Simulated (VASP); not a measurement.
# BeCo (Pm-3m) in VASP: further runs

The runs below take BeCo through single point, with PBEsol.

Everything below comes from runs of VASP 6.6.1. Logs are shortened: lines on timing, memory, paths and dates and some standing lists are left out, and cuts for length are marked.

**1. The structure**

The structure is cubic, space group Pm-3m (No. 221). Conventional cell: a = 2.606 Å, b = 2.606 Å, c = 2.606 Å, α = 90.00°, β = 90.00°, γ = 90.00°. Around Be (site symmetry m-3m) lie 8 Co at 2.26 Å. Co (site symmetry m-3m) has 8 Be at 2.26 Å as nearest neighbours.

**2. Single point, PBEsol, collinear spin, zero start**

Contents of INCAR:

```
SYSTEM = BeCo
PREC = Accurate
ENCUT = 520
EDIFF = 1E-7
ISMEAR = 1
SIGMA = 0.1
LREAL = .FALSE.
LASPH = .TRUE.
NELM = 150
ALGO = Normal
ISIF = 2
LWAVE = .FALSE.
LCHARG = .FALSE.
ISPIN = 2
MAGMOM = 0 0
LORBIT = 11
NUPDOWN = 0.0
LMAXMIX = 4
GGA = PS
NBANDS = 16
```

Contents of KPOINTS:

```
Automatic mesh
0
G
  9 9 9
  0 0 0
```

Contents of POSCAR:

```
BeCo
1.0
    2.6060000000      0.0000000000      0.0000000000
    0.0000000000      2.6060000000      0.0000000000
    0.0000000000      0.0000000000      2.6060000000
Be Co
1 1
Direct
    0.0000000000      0.0000000000      0.0000000000
    0.5000000000      0.5000000000      0.5000000000
```

Potentials or basis: VASP PAW PBE potentials, release 64 (Be, Co).

On the command line:

```bash
$ cat potpaw_PBE.64/Be/POTCAR potpaw_PBE.64/Co/POTCAR > POTCAR
$ mpirun -np 1 vasp_std > vasp.out
```

OUTCAR:

```text
SYSTEM = BeCo
   PREC = Accurate
   ENCUT = 520
   EDIFF = 1E-7
   ISMEAR = 1
   LREAL = .FALSE.
   LASPH = .TRUE.
   NELM = 150
   ISIF = 2
   ISPIN = 2
   LORBIT = 11
   NUPDOWN = 0.0
   GGA = PS

 ion  position               nearest neighbor table
   1  0.000  0.000  0.000-   2 2.26   2 2.26   2 2.26   2 2.26   2 2.26   2 2.26   2 2.26   2 2.26

   2  0.500  0.500  0.500-   1 2.26   1 2.26   1 2.26   1 2.26   1 2.26   1 2.26   1 2.26   1 2.26

  LATTYP: Found a simple cubic cell.
 ALAT       =     2.6060000000

  Lattice vectors:

 A1 = (   2.6060000000,   0.0000000000,   0.0000000000)
 A2 = (   0.0000000000,   2.6060000000,   0.0000000000)
 A3 = (   0.0000000000,   0.0000000000,   2.6060000000)

Analysis of symmetry for initial positions (statically):
=====================================================================
 Subroutine PRICEL returns:
 Original cell was already a primitive cell.

 Routine SETGRP: Setting up the symmetry group for a
 simple cubic supercell.

 Subroutine GETGRP returns: Found 48 space group operations
 (whereof 48 operations were pure point group operations)
 out of a pool of 48 trial point group operations.

The static configuration has the point symmetry O_h .

Analysis of symmetry for dynamics (positions and initial velocities):
=====================================================================
 Subroutine PRICEL returns:
 Original cell was already a primitive cell.

 Routine SETGRP: Setting up the symmetry group for a
 simple cubic supercell.

 Subroutine GETGRP returns: Found 48 space group operations
 (whereof 48 operations were pure point group operations)
 out of a pool of 48 trial point group operations.

The dynamic configuration has the point symmetry O_h .

Analysis of structural, dynamic, and magnetic symmetry:
=====================================================================
 Subroutine PRICEL returns:
 Original cell was already a primitive cell.

 Routine SETGRP: Setting up the symmetry group for a
 simple cubic supercell.

 Subroutine GETGRP returns: Found 48 space group operations
 (whereof 48 operations were pure point group operations)
 out of a pool of 48 trial point group operations.

The overall configuration has the point symmetry O_h .

 Subroutine INISYM returns: Found 48 space group operations
 (whereof 48 operations are pure point group operations),
 and found     1 'primitive' translations

----------------------------------------------------------------------------------------

                                     Primitive cell

  volume of cell :      17.6980

  direct lattice vectors                    reciprocal lattice vectors
     2.606000000  0.000000000  0.000000000     0.383729854  0.000000000  0.000000000
     0.000000000  2.606000000  0.000000000     0.000000000  0.383729854  0.000000000
     0.000000000  0.000000000  2.606000000     0.000000000  0.000000000  0.383729854

  length of vectors
     2.606000000  2.606000000  2.606000000     0.383729854  0.383729854  0.383729854

  position of ions in fractional coordinates (direct lattice)
     0.000000000  0.000000000  0.000000000
     0.500000000  0.500000000  0.500000000

  ion indices of the primitive-cell ions
   primitive index   ion index
                 1           1
                 2           2

----------------------------------------------------------------------------------------

 KPOINTS: Automatic mesh

Automatic generation of k-mesh.
 Grid dimensions read from file:
 generate k-points for:    9    9    9

 Generating k-lattice:

  Cartesian coordinates                     Fractional coordinates (reciprocal lattice)
     0.042636650  0.000000000  0.000000000     0.111111111  0.000000000  0.000000000
     0.000000000  0.042636650  0.000000000     0.000000000  0.111111111  0.000000000
     0.000000000  0.000000000  0.042636650     0.000000000  0.000000000  0.111111111

  Length of vectors
     0.042636650  0.042636650  0.042636650

  Shift w.r.t. Gamma in fractional coordinates (k-lattice)
     0.000000000  0.000000000  0.000000000

 Subroutine IBZKPT returns following result:
 ===========================================

 Found     35 irreducible k-points:

 Following reciprocal coordinates:
            Coordinates               Weight
  0.000000  0.000000  0.000000      1.000000
  0.111111  0.000000  0.000000      6.000000
  0.222222  0.000000  0.000000      6.000000
  0.333333  0.000000  0.000000      6.000000
  0.444444  0.000000  0.000000      6.000000
  0.111111  0.111111  0.000000     12.000000
[... 16 lines left out ...]
  0.333333  0.333333  0.111111     24.000000
  0.444444  0.333333  0.111111     48.000000
 [... further k-points ...]
   k-points           NKPTS =     35   k-points in BZ     NKDIM =     35   number of bands    NBANDS=     16
   number of dos      NEDOS =    301   number of ions     NIONS =      2
   total plane-waves  NPLWV =   8000
   dimension x,y,z NGX =    20 NGY =   20 NGZ =   20
   dimension x,y,z NGXF=    40 NGYF=   40 NGZF=   40
   ions per type =               1   1
   NGX,Y,Z   is equivalent  to a cutoff of  12.76, 12.76, 12.76 a.u.
   NGXF,Y,Z  is equivalent  to a cutoff of  25.52, 25.52, 25.52 a.u.
 SYSTEM =  BeCo
   PREC   = accura    normal or accurate (medium, high low for compatibility)
   ISTART =      0    job   : 0-new  1-cont  2-samecut
   ICHARG =      2    charge: 1-file 2-atom 10-const
   ISPIN  =      2    spin polarized calculation?
   LNONCOLLINEAR =      F non collinear calculations
   LSORBIT =      F    spin-orbit coupling
   LASPH  =      T    aspherical Exc in radial PAW
   ENCUT  =  520.0 eV  38.22 Ry    6.18 a.u.   4.85  4.85  4.85*2*pi/ulx,y,z
   NELM   =    150;   NELMIN=  2; NELMDL= -5     # of ELM steps
   EDIFF  = 0.1E-06   stopping-criterion for ELM
   LREAL  =      F    real-space projection
   EDIFFG = 0.1E-05   stopping-criterion for IOM
   NSW    =      0    number of steps for IOM
   IBRION =     -1    ionic relax: 0-MD 1-quasi-New 2-CG
   NFREE  =      0    steps in history (QN), initial steepest desc. (CG)
   ISIF   =      2    stress and relaxation
   ISYM   =      2    0-nonsym 1-usesym 2-fastsym
   POTIM  = 0.5000    time-step for ionic-motion
   TEBEG  =    0.0;   TEEND  =   0.0 temperature during run
   PSTRESS=    0.0 pullay stress
   NELECT =      11.0000    total number of electrons
   NUPDOWN=       0.0000    fix difference up-down
   EMIN   =  10.00;   EMAX   =-10.00  energy-range for DOS
   EFERMI =   0.00;   METHOD = LEGACY
   ISMEAR =     1;   SIGMA  =   0.10  broadening in eV -4-tet -1-fermi 0-gaus
   EFERMI_NEDOS =   21; number of points for ismear=-14 and -15
   IALGO  =     38    algorithm
   IMIX   =      4    mixing-type and parameters
     AMIX     =   0.40;   BMIX     =  1.00
     AMIX_MAG =   1.60;   BMIX_MAG =  1.00
  volume/ion in A,a.u.               =       8.85        59.72
  Fermi-wavevector in a.u.,A,eV,Ry     =   1.397112  2.640159 26.557522  1.951923
  Thomas-Fermi vector in A             =   2.520400
   LORBIT       =     11    0 simple, 1 ext, 2 COOP (PROOUT), +10 PAW based schemes
   GGA     = PS    functional components
   LHFCALC =     F    Hartree Fock is set to
   AEXX    =    0.0000 exact exchange contribution
   IVDW    =     0    specifies the selected vdW correction
   LEPSILON=     F    determine dielectric tensor
   LRPA    =     F    only Hartree local field effects (RPA)
 spin polarized calculation
 Methfessel and Paxton  Order N= 1 SIGMA  =   0.10
  energy-cutoff  :      520.00
  volume of cell :       17.70
 maximum number of plane-waves:       488
 NGX is ok and might be reduce to    20
   NGX =  9   NGY =  9   NGZ =  9

 number of electron      10.9999998 magnetization       0.0000000

 number of electron      10.9999998 magnetization      -0.0000000

 Free energy of the ion-electron system (eV)
  ---------------------------------------------------
  ext. energy  EPLUGINS =         0.00000000
  ---------------------------------------------------
  free energy    TOTEN  =       -12.34924327 eV

  energy without entropy =      -12.34671977  energy(sigma->0) =      -12.34840210

 E-fermi :   8.5650     XC(G=0): -12.6018

 val. band max:        8.5501568487   @ k =   0.2222   0.1111   0.0000
 cond. band min:       8.5923545749   @ k =   0.3333   0.1111   0.0000
 fundamental gap:      0.0421977263
 Fermi energy:         8.5650285541

 spin component 1

 k-point     1 :       0.0000    0.0000    0.0000
  band No.  band energies     occupation
      1      -0.8551      1.00000
      2       6.0124      1.00000
      3       6.0124      1.00000
      4       8.6333      0.04643
      5       8.6333      0.04642
      6       8.6333      0.04642
[... 8 lines left out ...]
     15      37.8345      0.00000
     16      39.7085      0.00000
[... 419 lines left out ...]
 k-point    24 :       0.4444    0.3333    0.1111
  band No.  band energies     occupation
      1       4.2804      1.00000
      2       5.3512      1.00000
      3       6.6372      1.00000
      4       7.1833      1.00000
      5       8.1484      1.00000
      6       8.5321      0.76228
[... 8 lines left out ...]
     15      36.5810      0.00000
     16      37.7694      0.00000

 [... further k-points ...]

 spin component 2

 k-point     1 :       0.0000    0.0000    0.0000
  band No.  band energies     occupation
      1      -0.8551      1.00000
      2       6.0124      1.00000
      3       6.0124      1.00000
      4       8.6333      0.04642
      5       8.6333      0.04642
      6       8.6333      0.04642
[... 8 lines left out ...]
     15      37.8345      0.00000
     16      39.7085      0.00000
[... 419 lines left out ...]
 k-point    24 :       0.4444    0.3333    0.1111
  band No.  band energies     occupation
      1       4.2804      1.00000
      2       5.3512      1.00000
      3       6.6372      1.00000
      4       7.1833      1.00000
      5       8.1484      1.00000
      6       8.5322      0.76228
[... 8 lines left out ...]
     15      36.5810      0.00000
     16      37.7694      0.00000

 [... further k-points ...]

------------------------ aborting loop because EDIFF is reached ----------------------------------------

  FORCE on cell =-STRESS in cart. coord.  units (eV):
  Direction    XX          YY          ZZ          XY          YZ          ZX
  --------------------------------------------------------------------------------------
  -------------------------------------------------------------------------------------
  Total       -1.0297757     -1.0297757     -1.0297757      0.0000000     -0.0000000      0.0000000
  in kB      -93.2244879    -93.2244879    -93.2244879      0.0000000     -0.0000000      0.0000000
  external PRESSURE =     -93.2244879 kB  Pullay stress =       0.0000000 kB

 VOLUME and BASIS-vectors are now :
 -----------------------------------------------------------------------------
  energy-cutoff  :      520.00
  volume of cell :       17.70
      direct lattice vectors                 reciprocal lattice vectors
     2.606000000  0.000000000  0.000000000     0.383729854  0.000000000  0.000000000
     0.000000000  2.606000000  0.000000000     0.000000000  0.383729854  0.000000000
     0.000000000  0.000000000  2.606000000     0.000000000  0.000000000  0.383729854

 POSITION                                       TOTAL-FORCE (eV/Angst)
 -----------------------------------------------------------------------------------
      0.00000      0.00000      0.00000         0.000000      0.000000      0.000000
      1.30300      1.30300      1.30300         0.000000      0.000000      0.000000
 -----------------------------------------------------------------------------------
    total drift:                               -0.000000      0.000000     -0.000000

  FREE ENERGIE OF THE ION-ELECTRON SYSTEM (eV)
  ---------------------------------------------------
  free  energy   TOTEN  =       -12.3492432676 eV

  energy  without entropy=      -12.3467197688  energy(sigma->0) =      -12.34840210

 total charge

# of ion       s       p       d       tot
------------------------------------------
    1        0.452   0.713   0.000   1.166
    2        0.476   0.557   7.424   8.457
--------------------------------------------------
tot          0.929   1.271   7.424   9.623

 magnetization (x)

# of ion       s       p       d       tot
------------------------------------------
    1        0.000   0.000   0.000   0.000
    2        0.000   0.000   0.000   0.000
--------------------------------------------------
tot          0.000   0.000   0.000   0.000
```

Wall time 8.1 s (1 thread of Intel Xeon 6975P-C (Granite Rapids), shared host); peak memory 0.13 GiB.

What came out:

- Free energy: -12.3492 eV
- Pressure: -9.3 GPa
- Net moment: 0.00 μB per cell
- Valence electrons inside the program's atomic spheres: Be 1.17; Co 8.46

Caveat: the PAW data sets were made with another functional, which shifts forces and pressure a little; the total moment is fixed, so each spin has its own Fermi level.

**3. Single point, PBEsol, collinear spin, twin_end start**

Contents of INCAR:

```
  PREC = Accurate
  ENCUT = 520
  EDIFF = 1E-7
  ISMEAR = 1
  SIGMA = 0.1
  LREAL = False
  LASPH = True
  NELM = 150
  ALGO = Normal
  ISIF = 2
  LWAVE = False
  LCHARG = False
  ISPIN = 2
  MAGMOM = -0.02 0.68
  LORBIT = 11
  NUPDOWN = 0.6
  LMAXMIX = 4
  GGA = PS
  NBANDS = 16
```

Contents of KPOINTS:

```
Automatic mesh
0
Gamma
  9 9 9
```

POSCAR is that of step 2.

Potentials or basis: VASP PAW PBE potentials, release 64 (Be, Co).

On the command line:

```bash
$ cat potpaw_PBE.64/Be/POTCAR potpaw_PBE.64/Co/POTCAR > POTCAR
$ mpirun -np 1 vasp_std > vasp.out
```

Run time: 8.6 s. Hardware: 1 thread of Intel Xeon 6975P-C (Granite Rapids), shared host; peak memory 0.13 GiB.

Results (log left out):

* Free energy: -12.3498 eV
* Pressure: -8.1 GPa
* Net moment: 0.60 μB per cell
* Site moments: Be -0.03; Co +0.62 μB
* Valence electrons inside the program's atomic spheres: Be 1.17; Co 8.45

Caveat: the PAW data sets were made with another functional, which shifts forces and pressure a little; the total moment is fixed, so each spin has its own Fermi level.

(Continued in part 2 of 2.)
